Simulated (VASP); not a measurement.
# Sr2NiWO6: what each functional gives, and what it costs, part 2 of 3

How does the gap of Sr2NiWO6 depend on the functional? The start is a cell from a database of measured crystal structures.

VASP 6.6.1, plane waves and PAW; the level of theory is named at each step.

So far, least gap on mesh and path (eV): step 2 (bands, level LDA, k 4×4×4) 0.355; step 3 (bands, level PBEsol, k 4×4×4) 0.720.

## 4. Bands with r2SCAN, k 4×4×4

This step: r2SCAN, spin-polarised from a ferromagnetic start (one magnetic atom a cell); plane waves and PAW (Sr_sv, Ni, W, O) (VASP 6.6.1).

r2SCAN adds the kinetic-energy density, costs more than a GGA and is run with LASPH.

Input file INCAR:

```
SYSTEM = Sr2NiWO6
PREC = Accurate
ENCUT = 520
EDIFF = 1E-06
NELM = 100
ISMEAR = 0
SIGMA = 0.02
LREAL = .FALSE.
ALGO = Normal
METAGGA = R2SCAN
LASPH = .TRUE.
NBANDS = 66
ISPIN = 2
MAGMOM = 0 0 1 0 0 0 0 0 0 0
LMAXMIX = 4
LORBIT = 11
LWAVE = .FALSE.
LCHARG = .FALSE.
KPAR = 8
```

Input file POSCAR:

```
Sr2NiWO6
1.0
   -2.7785500000      2.7785500000      3.9565500000
    2.7785500000     -2.7785500000      3.9565500000
    2.7785500000      2.7785500000     -3.9565500000
Sr Ni W O
2 1 1 6
Direct
    0.7500000000      0.2500000000      0.5000000000
    0.2500000000      0.7500000000      0.5000000000
    0.0000000000      0.0000000000      0.0000000000
    0.5000000000      0.5000000000      0.0000000000
    0.2270000000      0.2890000000      0.5160000000
    0.2890000000      0.7730000000      0.0620000000
    0.7730000000      0.7110000000      0.4840000000
    0.7110000000      0.2270000000      0.9380000000
    0.2550000000      0.2550000000      0.0000000000
    0.7450000000      0.7450000000      0.0000000000
```

Input file KPOINTS:

```
Automatic mesh
0
Gamma
4 4 4
0 0 0
```

Input file KPOINTS_OPT:

```
Line mode
12
Line-mode
Reciprocal
  0.00000000   0.00000000   0.00000000 GAMMA
  0.00000000   0.00000000   0.50000000 X

  0.00000000   0.00000000   0.50000000 X
 -0.24658867   0.24658867   0.50000000 Y

 -0.24658867   0.24658867   0.50000000 Y
 -0.37329434   0.37329434   0.37329434 S

 -0.37329434   0.37329434   0.37329434 S
  0.00000000   0.00000000   0.00000000 GAMMA

  0.00000000   0.00000000   0.00000000 GAMMA
  0.50000000   0.50000000  -0.50000000 Z

  0.50000000   0.50000000  -0.50000000 Z
  0.37329434   0.62670566  -0.37329434 S1

  0.37329434   0.62670566  -0.37329434 S1
  0.00000000   0.50000000   0.00000000 N

  0.00000000   0.50000000   0.00000000 N
  0.25000000   0.25000000   0.25000000 P

  0.25000000   0.25000000   0.25000000 P
  0.50000000   0.50000000  -0.24658867 Y1

  0.50000000   0.50000000  -0.24658867 Y1
  0.50000000   0.50000000  -0.50000000 Z

  0.00000000   0.00000000   0.50000000 X
  0.25000000   0.25000000   0.25000000 P
```

The projector-augmented-wave data sets are Sr_sv, Ni, W and O (PBE family, release 64).

The run is started by

```sh
$ mpirun -np 8 vasp_std
```

Wall time 6.4 min (8 MPI ranks of Intel Xeon 6975P-C (Granite Rapids), shared host); peak memory 4.2 GiB.

Spin up. The electronic bands at the labelled points (eV, zero at the valence-band top; v1 is the highest filled band, c1 the lowest empty one):

| point | v4 | v3 | v2 | v1 | c1 | c2 | c3 | c4 |
| --- | --- | --- | --- | --- | --- | --- | --- | --- |
| Γ | -1.55 | -1.12 | -1.03 | -1.03 | 2.66 | 2.66 | 2.80 | 5.11 |
| 0.45 of the way | -1.12 | -1.06 | -1.01 | -0.56 | 2.58 | 2.89 | 2.99 | 5.87 |
| X | -1.42 | -1.10 | -0.84 | -0.68 | 2.50 | 3.31 | 3.32 | 6.08 |
| 0.45 of the way | -1.17 | -1.15 | -0.85 | -0.69 | 2.56 | 3.20 | 3.32 | 6.23 |
| Y | -1.09 | -1.03 | -0.85 | -0.62 | 2.81 | 2.90 | 3.32 | 6.50 |
| 0.45 of the way | -1.03 | -0.99 | -0.86 | -0.64 | 2.77 | 2.97 | 3.30 | 6.42 |
| S | -1.01 | -0.92 | -0.89 | -0.70 | 2.69 | 3.13 | 3.20 | 6.37 |
| 0.45 of the way | -1.14 | -1.08 | -1.04 | -0.18 | 2.74 | 2.85 | 2.86 | 6.35 |
| Γ | -1.55 | -1.12 | -1.03 | -1.03 | 2.66 | 2.66 | 2.80 | 5.11 |
| 0.45 of the way | -1.39 | -1.08 | -1.08 | -0.37 | 2.70 | 2.89 | 2.89 | 5.78 |
| Z | -1.52 | -0.98 | -0.84 | -0.84 | 2.59 | 3.33 | 3.33 | 5.90 |
| 0.45 of the way | -1.31 | -1.00 | -0.86 | -0.85 | 2.62 | 3.28 | 3.30 | 6.01 |
| S1 | -1.01 | -0.92 | -0.89 | -0.70 | 2.69 | 3.13 | 3.20 | 6.37 |
| 0.55 of the way | -1.12 | -1.04 | -0.37 | -0.24 | 2.75 | 2.87 | 2.96 | 6.97 |
| N | -1.27 | -1.20 | -0.10 | 0.00 | 2.66 | 2.75 | 2.90 | 7.06 |
| 0.45 of the way | -1.20 | -1.02 | -0.49 | -0.21 | 2.75 | 2.80 | 3.09 | 7.05 |
| P | -1.10 | -1.10 | -0.69 | -0.62 | 2.83 | 2.83 | 3.35 | 6.71 |
| 0.45 of the way | -1.24 | -0.93 | -0.76 | -0.62 | 2.61 | 3.14 | 3.23 | 6.52 |
| Y1 | -1.09 | -1.03 | -0.85 | -0.62 | 2.81 | 2.90 | 3.32 | 6.50 |
| 0.45 of the way | -1.11 | -0.92 | -0.89 | -0.84 | 2.68 | 3.13 | 3.33 | 6.18 |
| Z | -1.52 | -0.98 | -0.84 | -0.84 | 2.59 | 3.33 | 3.33 | 5.90 |
| jump to X | -1.42 | -1.10 | -0.84 | -0.68 | 2.50 | 3.31 | 3.32 | 6.08 |
| 0.45 of the way | -1.20 | -1.00 | -0.90 | -0.69 | 2.57 | 3.19 | 3.32 | 6.29 |
| P | -1.10 | -1.10 | -0.69 | -0.62 | 2.83 | 2.83 | 3.35 | 6.71 |

Of the projections kept (Sr, Ni, W, O), the largest for each band there; the rest of the weight can lie on other orbitals:

| point | v4 | v3 | v2 | v1 | c1 | c2 | c3 | c4 |
| --- | --- | --- | --- | --- | --- | --- | --- | --- |
| Γ | O 0.95 | O 0.72 | O 0.94 | O 0.94 | W 0.69 | W 0.69 | W 0.69 | Sr 0.93 |
| X | Ni 0.71 | O 0.97 | Ni 0.62 | Ni 0.56 | W 0.77 | W 0.68 | W 0.69 | W 0.51 |
| Y | Ni 0.51 | Ni 0.50 | Ni 0.63 | Ni 0.48 | W 0.74 | W 0.73 | W 0.69 | W 0.48 |
| S | Ni 0.54 | Ni 0.61 | Ni 0.61 | O 0.47 | W 0.76 | W 0.71 | W 0.70 | W 0.49 |
| Γ | O 0.95 | O 0.72 | O 0.94 | O 0.94 | W 0.69 | W 0.69 | W 0.69 | Sr 0.93 |
| Z | O 0.48 | O 0.62 | Ni 0.62 | Ni 0.62 | W 0.76 | W 0.69 | W 0.69 | W 0.51 |

The gap is 2.12 eV, between states of opposite spin. Against LDA that is +1.77 eV; this run took 2.3 times the core time.

## 5. Bands with TB-mBJ, k 4×4×4

This step: TB-mBJ, spin-polarised from a ferromagnetic start (one magnetic atom a cell); plane waves and PAW (Sr_sv, Ni, W, O) (VASP 6.6.1).

TB-mBJ is a local potential fitted to gaps: it costs far less than a hybrid but gives no energy.

INCAR, as its differences from that of step 4:

```diff
@@ -4,3 +4,3 @@
 EDIFF = 1E-06
-NELM = 100
+NELM = 150
 ISMEAR = 0
@@ -9,3 +9,3 @@
 ALGO = Normal
-METAGGA = R2SCAN
+METAGGA = MBJ
 LASPH = .TRUE.
```

POSCAR is that of step 4.

KPOINTS is that of step 4.

KPOINTS_OPT is that of step 4.

The run is started by

```sh
$ mpirun -np 8 vasp_std
```

Elapsed: 7.6 min, on 8 MPI ranks; peak memory 4.8 GiB.

EDIFF was not reached within NELM cycles, so the run counts as unconverged.

## 6. Bands with AM05, k 4×4×4

This step: AM05, spin-polarised from a ferromagnetic start (one magnetic atom a cell); plane waves and PAW (Sr_sv, Ni, W, O) (VASP 6.6.1).

AM05 is built from the electron gas and the surface model, and does well on lattice constants.

Input file INCAR:

```
SYSTEM = Sr2NiWO6
PREC = Accurate
ENCUT = 520
EDIFF = 1E-06
NELM = 100
ISMEAR = 0
SIGMA = 0.02
LREAL = .FALSE.
ALGO = Normal
GGA = AM
NBANDS = 66
ISPIN = 2
MAGMOM = 0 0 1 0 0 0 0 0 0 0
LASPH = .TRUE.
LMAXMIX = 4
LORBIT = 11
LWAVE = .FALSE.
LCHARG = .FALSE.
KPAR = 8
```

POSCAR is that of step 5.

KPOINTS is that of step 5.

KPOINTS_OPT is that of step 5.

The run is started by

```sh
$ mpirun -np 8 vasp_std
```

Run time: 2.6 min. Hardware: 8 MPI ranks; peak memory 4 GiB; 20 min of CPU time.

Spin up. The electronic bands at the labelled points (eV, zero at the valence-band top; v1 is the highest filled band, c1 the lowest empty one):

| point | v4 | v3 | v2 | v1 | c1 | c2 | c3 | c4 |
| --- | --- | --- | --- | --- | --- | --- | --- | --- |
| Γ | -1.50 | -1.39 | -1.39 | -1.19 | 1.99 | 1.99 | 2.13 | 4.18 |
| 0.45 of the way | -1.44 | -1.25 | -1.21 | -0.51 | 1.91 | 2.20 | 2.30 | 4.92 |
| X | -1.47 | -1.26 | -1.02 | -0.78 | 1.82 | 2.61 | 2.62 | 5.29 |
| 0.45 of the way | -1.28 | -1.14 | -1.03 | -0.73 | 1.87 | 2.50 | 2.62 | 5.45 |
| Y | -1.30 | -1.08 | -1.03 | -0.57 | 2.11 | 2.19 | 2.63 | 5.72 |
| 0.45 of the way | -1.19 | -1.04 | -1.00 | -0.59 | 2.06 | 2.27 | 2.61 | 5.64 |
| S | -1.11 | -1.07 | -0.90 | -0.66 | 1.99 | 2.43 | 2.50 | 5.59 |
| 0.45 of the way | -1.37 | -1.33 | -0.92 | -0.18 | 2.04 | 2.14 | 2.16 | 5.40 |
| Γ | -1.50 | -1.39 | -1.39 | -1.19 | 1.99 | 1.99 | 2.13 | 4.18 |
| 0.45 of the way | -1.50 | -1.29 | -1.29 | -0.36 | 2.03 | 2.19 | 2.19 | 4.84 |
| Z | -1.50 | -1.02 | -1.02 | -0.97 | 1.91 | 2.64 | 2.64 | 5.13 |
| 0.45 of the way | -1.22 | -1.04 | -1.03 | -0.95 | 1.93 | 2.59 | 2.61 | 5.24 |
| S1 | -1.11 | -1.07 | -0.90 | -0.66 | 1.99 | 2.43 | 2.50 | 5.59 |
| 0.55 of the way | -1.30 | -1.22 | -0.34 | -0.23 | 2.03 | 2.16 | 2.26 | 6.05 |
| N | -1.41 | -1.35 | -0.10 | 0.00 | 1.93 | 2.03 | 2.19 | 6.04 |
| 0.45 of the way | -1.38 | -1.19 | -0.46 | -0.20 | 2.04 | 2.09 | 2.39 | 6.16 |
| P | -1.31 | -1.31 | -0.79 | -0.56 | 2.13 | 2.13 | 2.65 | 5.90 |
| 0.45 of the way | -1.25 | -1.11 | -0.79 | -0.59 | 1.91 | 2.44 | 2.53 | 5.72 |
| Y1 | -1.30 | -1.08 | -1.03 | -0.57 | 2.11 | 2.19 | 2.63 | 5.72 |
| 0.45 of the way | -1.13 | -1.10 | -1.02 | -0.80 | 1.98 | 2.43 | 2.64 | 5.41 |
| Z | -1.50 | -1.02 | -1.02 | -0.97 | 1.91 | 2.64 | 2.64 | 5.13 |
| jump to X | -1.47 | -1.26 | -1.02 | -0.78 | 1.82 | 2.61 | 2.62 | 5.29 |
| 0.45 of the way | -1.39 | -1.08 | -0.92 | -0.78 | 1.88 | 2.49 | 2.63 | 5.50 |
| P | -1.31 | -1.31 | -0.79 | -0.56 | 2.13 | 2.13 | 2.65 | 5.90 |

Of the projections kept (Sr, Ni, W, O), the largest for each band there; the rest of the weight can lie on other orbitals:

| point | v4 | v3 | v2 | v1 | c1 | c2 | c3 | c4 |
| --- | --- | --- | --- | --- | --- | --- | --- | --- |
| Γ | Ni 0.76 | O 0.90 | O 0.90 | Ni 0.56 | W 0.65 | W 0.65 | W 0.65 | Sr 0.93 |
| X | Ni 0.77 | Ni 0.75 | Ni 0.67 | Ni 0.62 | W 0.74 | W 0.66 | W 0.67 | W 0.48 |
| Y | Ni 0.62 | Ni 0.64 | Ni 0.67 | Ni 0.57 | W 0.72 | W 0.70 | W 0.67 | W 0.44 |
| S | Ni 0.66 | Ni 0.66 | Ni 0.66 | Ni 0.55 | W 0.73 | W 0.69 | W 0.68 | W 0.46 |
| Γ | Ni 0.76 | O 0.90 | O 0.90 | Ni 0.56 | W 0.65 | W 0.65 | W 0.65 | Sr 0.93 |
| Z | Ni 0.76 | Ni 0.67 | Ni 0.67 | Ni 0.63 | W 0.73 | W 0.67 | W 0.67 | W 0.49 |

The gap is 0.54 eV, between states of opposite spin. Against LDA that is +0.18 eV; the cost is about the same.

## 7. Bands with LAK, k 4×4×4

This step: LAK, spin-polarised from a ferromagnetic start (one magnetic atom a cell); plane waves and PAW (Sr_sv, Ni, W, O) (VASP 6.6.1).

LAK is a meta-GGA built to open gaps without exact exchange.

INCAR, as its differences from that of step 6:

```diff
@@ -9,3 +9,4 @@
 ALGO = Normal
-GGA = AM
+METAGGA = LAK
+LASPH = .TRUE.
 NBANDS = 66
@@ -13,3 +14,2 @@
 MAGMOM = 0 0 1 0 0 0 0 0 0 0
-LASPH = .TRUE.
 LMAXMIX = 4
```

POSCAR is that of step 6.

KPOINTS is that of step 6.

KPOINTS_OPT is that of step 6.

The run is started by

```sh
$ mpirun -np 8 vasp_std
```

It took 7.8 min on 8 MPI ranks; peak memory 4.2 GiB.

At this level the cell is under a pressure of 4.5 GPa, so at these settings it is away from equilibrium.

Spin up. Electronic bands along the path, in eV, zero at the valence-band top; v1 is the highest filled band, c1 the lowest empty one:

| point | v4 | v3 | v2 | v1 | c1 | c2 | c3 | c4 |
| --- | --- | --- | --- | --- | --- | --- | --- | --- |
| Γ | -1.58 | -1.13 | -1.06 | -1.06 | 2.78 | 2.78 | 2.92 | 5.14 |
| 0.45 of the way | -1.17 | -1.13 | -1.06 | -0.54 | 2.71 | 3.02 | 3.12 | 5.90 |
| X | -1.42 | -1.13 | -0.96 | -0.75 | 2.63 | 3.43 | 3.44 | 6.25 |
| 0.45 of the way | -1.19 | -1.19 | -0.97 | -0.73 | 2.69 | 3.33 | 3.44 | 6.40 |
| Y | -1.18 | -1.08 | -0.97 | -0.61 | 2.94 | 3.03 | 3.44 | 6.67 |
| 0.45 of the way | -1.10 | -1.05 | -0.98 | -0.63 | 2.90 | 3.09 | 3.42 | 6.59 |
| S | -1.04 | -1.00 | -1.00 | -0.69 | 2.82 | 3.25 | 3.32 | 6.54 |
| 0.45 of the way | -1.22 | -1.16 | -1.04 | -0.17 | 2.87 | 2.98 | 2.98 | 6.38 |
| Γ | -1.58 | -1.13 | -1.06 | -1.06 | 2.78 | 2.78 | 2.92 | 5.14 |
| 0.45 of the way | -1.40 | -1.17 | -1.17 | -0.36 | 2.83 | 3.01 | 3.01 | 5.81 |
| Z | -1.52 | -0.98 | -0.96 | -0.96 | 2.72 | 3.45 | 3.45 | 6.08 |
| 0.45 of the way | -1.31 | -1.00 | -0.98 | -0.97 | 2.75 | 3.40 | 3.42 | 6.18 |
| S1 | -1.04 | -1.00 | -1.00 | -0.69 | 2.82 | 3.25 | 3.32 | 6.54 |
| 0.55 of the way | -1.23 | -1.15 | -0.36 | -0.23 | 2.88 | 3.00 | 3.09 | 7.08 |
| N | -1.40 | -1.33 | -0.09 | 0.00 | 2.80 | 2.88 | 3.03 | 7.10 |
| 0.45 of the way | -1.30 | -1.12 | -0.48 | -0.21 | 2.89 | 2.93 | 3.22 | 7.19 |
| P | -1.20 | -1.20 | -0.76 | -0.61 | 2.96 | 2.96 | 3.47 | 6.88 |
| 0.45 of the way | -1.29 | -1.04 | -0.80 | -0.62 | 2.74 | 3.26 | 3.35 | 6.69 |
| Y1 | -1.18 | -1.08 | -0.97 | -0.61 | 2.94 | 3.03 | 3.44 | 6.67 |
| 0.45 of the way | -1.11 | -1.03 | -0.96 | -0.88 | 2.81 | 3.25 | 3.45 | 6.36 |
| Z | -1.52 | -0.98 | -0.96 | -0.96 | 2.72 | 3.45 | 3.45 | 6.08 |
| jump to X | -1.42 | -1.13 | -0.96 | -0.75 | 2.63 | 3.43 | 3.44 | 6.25 |
| 0.45 of the way | -1.22 | -1.02 | -1.00 | -0.75 | 2.69 | 3.31 | 3.45 | 6.46 |
| P | -1.20 | -1.20 | -0.76 | -0.61 | 2.96 | 2.96 | 3.47 | 6.88 |

Of the projections kept (Sr, Ni, W, O), the largest for each band there; the rest of the weight can lie on other orbitals:

| point | v4 | v3 | v2 | v1 | c1 | c2 | c3 | c4 |
| --- | --- | --- | --- | --- | --- | --- | --- | --- |
| Γ | O 0.95 | O 0.71 | O 0.95 | O 0.95 | W 0.70 | W 0.70 | W 0.71 | Sr 0.94 |
| X | Ni 0.71 | O 0.96 | Ni 0.59 | Ni 0.54 | W 0.78 | W 0.69 | W 0.70 | W 0.51 |
| Y | O 0.53 | Ni 0.47 | Ni 0.61 | Ni 0.49 | W 0.75 | W 0.74 | W 0.70 | W 0.48 |
| S | Ni 0.58 | Ni 0.55 | Ni 0.58 | Ni 0.45 | W 0.76 | W 0.72 | W 0.71 | W 0.49 |
| Γ | O 0.95 | O 0.71 | O 0.95 | O 0.95 | W 0.70 | W 0.70 | W 0.71 | Sr 0.94 |
| Z | O 0.51 | O 0.59 | Ni 0.60 | Ni 0.60 | W 0.77 | W 0.70 | W 0.70 | W 0.51 |

The gap is 2.41 eV, between states of opposite spin. Against LDA that is +2.06 eV; this run took 2.8 times the core time.

## 8. Starting orbitals for the hybrid

This step: PBEsol, spin-polarised from a ferromagnetic start (one magnetic atom a cell); plane waves and PAW (Sr_sv, Ni, W, O) (VASP 6.6.1).

A hybrid converges badly from random orbitals, so a cheap semilocal run writes a WAVECAR on the same mesh first.

Input file INCAR:

```
SYSTEM = Sr2NiWO6
PREC = Accurate
ENCUT = 520
EDIFF = 1E-05
NELM = 100
ISMEAR = 0
SIGMA = 0.02
LREAL = .FALSE.
ALGO = Normal
GGA = PS
NBANDS = 52
ISPIN = 2
MAGMOM = 0 0 1 0 0 0 0 0 0 0
LASPH = .TRUE.
LMAXMIX = 4
LORBIT = 11
LWAVE = .TRUE.
LCHARG = .FALSE.
KPAR = 8
```

POSCAR is that of step 7.

KPOINTS is that of step 7.

The run is started by

```sh
$ mpirun -np 8 vasp_std
```

The job ended after 35 s (8 MPI ranks; peak memory 3.4 GiB).

The gap is read on the k-mesh alone, so it is an upper bound where the band edges lie off the mesh. At this level the cell is under a tension of 2.0 GPa, so at these settings it is away from equilibrium.

This step gave:

* SCF cycles: 17
* bands: 52
* free energy (TOTEN): -78.4423 eV
* Fermi energy: 4.434 eV
* pressure: -2.011 GPa
* conduction bottom at k: 0.5, 0.5, 0.5
* least direct gap at k: 0.5, 0.5, 0.5
* gap on the k-mesh: 0.7266 eV
* least direct gap on the k-mesh: 0.8725 eV

Spin moment in the PAW sphere by atom:

| atom | spin moment in the PAW sphere (μB) |
| --- | --- |
| Sr1 | 0.00 |
| Sr2 | 0.00 |
| Ni3 | 1.57 |
| W4 | 0.07 |
| O5 | 0.06 |
| O6 | 0.06 |
| O7 | 0.06 |
| O8 | 0.06 |
| O9 | 0.06 |
| O10 | 0.06 |

Force by atom:

| atom | x (eV/Å) | y (eV/Å) | z (eV/Å) | size |
| --- | --- | --- | --- | --- |
| Sr1 | 0.000 | 0.000 | 0.000 | 0.000 |
| Sr2 | 0.000 | 0.000 | 0.000 | 0.000 |
| Ni3 | 0.000 | 0.000 | 0.000 | 0.000 |
| W4 | 0.000 | 0.000 | 0.000 | 0.000 |
| O5 | -0.153 | -0.264 | 0.000 | 0.305 |
| O6 | 0.264 | -0.153 | 0.000 | 0.305 |
| O7 | 0.153 | 0.264 | 0.000 | 0.305 |
| O8 | -0.264 | 0.153 | 0.000 | 0.305 |
| O9 | 0.000 | 0.000 | 0.202 | 0.202 |
| O10 | 0.000 | 0.000 | -0.202 | 0.202 |

## 9. Bands with HSE06, k 4×4×4

This step: HSE06, spin-polarised from a ferromagnetic start (one magnetic atom a cell); plane waves and PAW (Sr_sv, Ni, W, O) (VASP 6.6.1).

HSE06 mixes in a quarter of exact exchange at short range, at far higher cost; in semiconductors this cures much of the gap error, while metals seldom gain.

Input file INCAR:

```
SYSTEM = Sr2NiWO6
PREC = Accurate
ENCUT = 520
EDIFF = 1E-06
NELM = 100
ISMEAR = 0
SIGMA = 0.02
LREAL = .FALSE.
ALGO = Normal
LHFCALC = .TRUE.
AEXX = 0.25
GGA = PE
HFSCREEN = 0.2
LASPH = .TRUE.
NBANDS = 52
ISPIN = 2
MAGMOM = 0 0 1 0 0 0 0 0 0 0
LMAXMIX = 4
PRECFOCK = Fast
LORBIT = 11
LWAVE = .FALSE.
LCHARG = .FALSE.
KPAR = 8
```

POSCAR is that of step 8.

KPOINTS is that of step 8.

KPOINTS_OPT, as its differences from that of step 7:

```diff
@@ -1,3 +1,3 @@
 Line mode
-12
+6
 Line-mode
```

The WAVECAR or CHGCAR of an earlier step is read.

The run is started by

```sh
$ mpirun -np 8 vasp_std
```

It took 1.5 h on 8 MPI ranks.

The run was cut off at its time limit.

More ranks or a longer limit would be the way on.

## 10. Bands with PBEsol + SOC

This step: PBEsol, spin-orbit coupling, spin-polarised from a ferromagnetic start; plane waves and PAW (Sr_sv, Ni, W, O) (VASP 6.6.1).

Spin-orbit coupling needs spinors and the noncollinear program, where each band holds one electron.

Input file INCAR:

```
SYSTEM = Sr2NiWO6
PREC = Accurate
ENCUT = 520
EDIFF = 1E-06
NELM = 100
ISMEAR = 0
SIGMA = 0.02
LREAL = .FALSE.
ALGO = Normal
GGA = PS
LNONCOLLINEAR = .TRUE.
MAGMOM = 0 0 0 0 0 0 0.577 0.577 0.577 0 0 0 0 0 0 0 0 0 0 0 0 0 0 0 0 0 0 0 0 0
NBANDS = 92
GGA_COMPAT = .FALSE.
LASPH = .TRUE.
LSORBIT = .TRUE.
LORBMOM = .TRUE.
ISYM = -1
LMAXMIX = 4
LORBIT = 11
LWAVE = .FALSE.
LCHARG = .FALSE.
KPAR = 8
```

POSCAR is that of step 9.

Input file KPOINTS:

```
Automatic mesh
0
Gamma
5 5 5
0 0 0
```

KPOINTS_OPT, as its differences from that of step 9:

```diff
@@ -1,3 +1,3 @@
 Line mode
-6
+12
 Line-mode
```

The run is started by

```sh
$ mpirun -np 8 vasp_ncl
```

Wall time 16 min (8 MPI ranks); peak memory 25 GiB; 2.2 h of CPU time.

The electronic bands at the labelled points (eV, zero at the valence-band top; v1 is the highest filled band, c1 the lowest empty one):

| point | v4 | v3 | v2 | v1 | c1 | c2 | c3 | c4 |
| --- | --- | --- | --- | --- | --- | --- | --- | --- |
| Γ | -1.22 | -1.12 | -1.00 | -0.97 | 0.70 | 0.89 | 1.92 | 1.98 |
| 0.45 of the way | -1.06 | -0.61 | -0.48 | -0.45 | 0.83 | 1.41 | 1.89 | 2.00 |
| X | -0.97 | -0.77 | -0.25 | -0.17 | 0.84 | 1.16 | 1.82 | 1.94 |
| 0.45 of the way | -0.86 | -0.74 | -0.29 | -0.17 | 0.98 | 1.21 | 1.86 | 1.95 |
| Y | -0.61 | -0.48 | -0.46 | -0.18 | 1.04 | 1.35 | 2.07 | 2.08 |
| 0.45 of the way | -0.66 | -0.57 | -0.36 | -0.19 | 1.09 | 1.32 | 2.03 | 2.11 |
| S | -0.75 | -0.64 | -0.28 | -0.22 | 1.20 | 1.22 | 1.97 | 2.09 |
| 0.45 of the way | -0.61 | -0.55 | -0.51 | -0.19 | 1.14 | 1.64 | 1.98 | 2.02 |
| Γ | -1.22 | -1.12 | -1.00 | -0.97 | 0.70 | 0.89 | 1.92 | 1.98 |
| 0.45 of the way | -1.09 | -0.54 | -0.47 | -0.36 | 0.70 | 1.54 | 1.98 | 2.11 |
| Z | -0.98 | -0.92 | -0.20 | -0.16 | 0.69 | 1.17 | 1.91 | 2.09 |
| 0.45 of the way | -0.96 | -0.91 | -0.22 | -0.17 | 0.82 | 1.18 | 1.92 | 2.09 |
| S1 | -0.75 | -0.64 | -0.28 | -0.22 | 1.20 | 1.22 | 1.97 | 2.09 |
| 0.55 of the way | -0.45 | -0.37 | -0.33 | -0.23 | 1.56 | 1.60 | 1.97 | 2.01 |
| N | -0.47 | -0.43 | -0.13 | 0.00 | 1.74 | 1.85 | 1.86 | 1.87 |
| 0.45 of the way | -0.50 | -0.44 | -0.32 | -0.21 | 1.45 | 1.62 | 1.97 | 1.99 |
| P | -0.62 | -0.47 | -0.45 | -0.24 | 1.11 | 1.33 | 2.04 | 2.07 |
| 0.45 of the way | -0.76 | -0.58 | -0.28 | -0.26 | 1.18 | 1.31 | 1.90 | 1.96 |
| Y1 | -0.64 | -0.47 | -0.44 | -0.19 | 1.04 | 1.35 | 2.05 | 2.10 |
| 0.45 of the way | -0.86 | -0.75 | -0.27 | -0.18 | 0.93 | 1.23 | 1.97 | 2.11 |
| Z | -0.98 | -0.92 | -0.20 | -0.16 | 0.69 | 1.17 | 1.91 | 2.09 |
| jump to X | -0.97 | -0.77 | -0.25 | -0.17 | 0.84 | 1.16 | 1.82 | 1.94 |
| 0.45 of the way | -0.85 | -0.77 | -0.27 | -0.21 | 1.02 | 1.19 | 1.87 | 1.96 |
| P | -0.62 | -0.47 | -0.45 | -0.24 | 1.11 | 1.33 | 2.04 | 2.07 |

Of the projections kept (Sr, Ni, W, O), the largest for each band there; the rest of the weight can lie on other orbitals:

| point | v4 | v3 | v2 | v1 | c1 | c2 | c3 | c4 |
| --- | --- | --- | --- | --- | --- | --- | --- | --- |
| Γ | Ni 0.47 | Ni 0.86 | Ni 0.64 | Ni 0.67 | Ni 0.81 | Ni 0.82 | W 0.64 | W 0.62 |
| X | Ni 0.68 | Ni 0.61 | Ni 0.79 | Ni 0.79 | Ni 0.81 | Ni 0.81 | W 0.73 | W 0.68 |
| Y | Ni 0.58 | Ni 0.80 | Ni 0.79 | Ni 0.79 | Ni 0.80 | Ni 0.74 | W 0.69 | W 0.69 |
| S | Ni 0.69 | Ni 0.70 | Ni 0.79 | Ni 0.79 | Ni 0.73 | Ni 0.78 | W 0.72 | W 0.64 |
| Γ | Ni 0.47 | Ni 0.86 | Ni 0.64 | Ni 0.67 | Ni 0.81 | Ni 0.82 | W 0.64 | W 0.62 |
| Z | Ni 0.66 | Ni 0.68 | Ni 0.78 | Ni 0.78 | Ni 0.79 | Ni 0.82 | W 0.72 | W 0.63 |

The gap is 0.69 eV, indirect, from N to Z. Against PBEsol that is -0.03 eV, on another mesh; this run took 6.2 times the core time.

(Part 2 of 3 ends here.)

[Lines on the potential files, build, host, timing and source positions are cut from VASP's logs without a mark.]

[Logs are printed without paths, hosts, clocks, repeated set-up lines and the standing remarks that a program may print on its own settings, such as how far it seeks lower states.]

[Hosts, paths, dates, database ids (printed as entryN), source tags and the programs' standing remarks are cut or masked in the printed files.]

[A measured line is paired with the nearest computed mode of its activity, which favours agreement.]

[In band tables of VASP the shares of atoms and orbitals are scaled to a sum of 1 inside the atoms' spheres.]
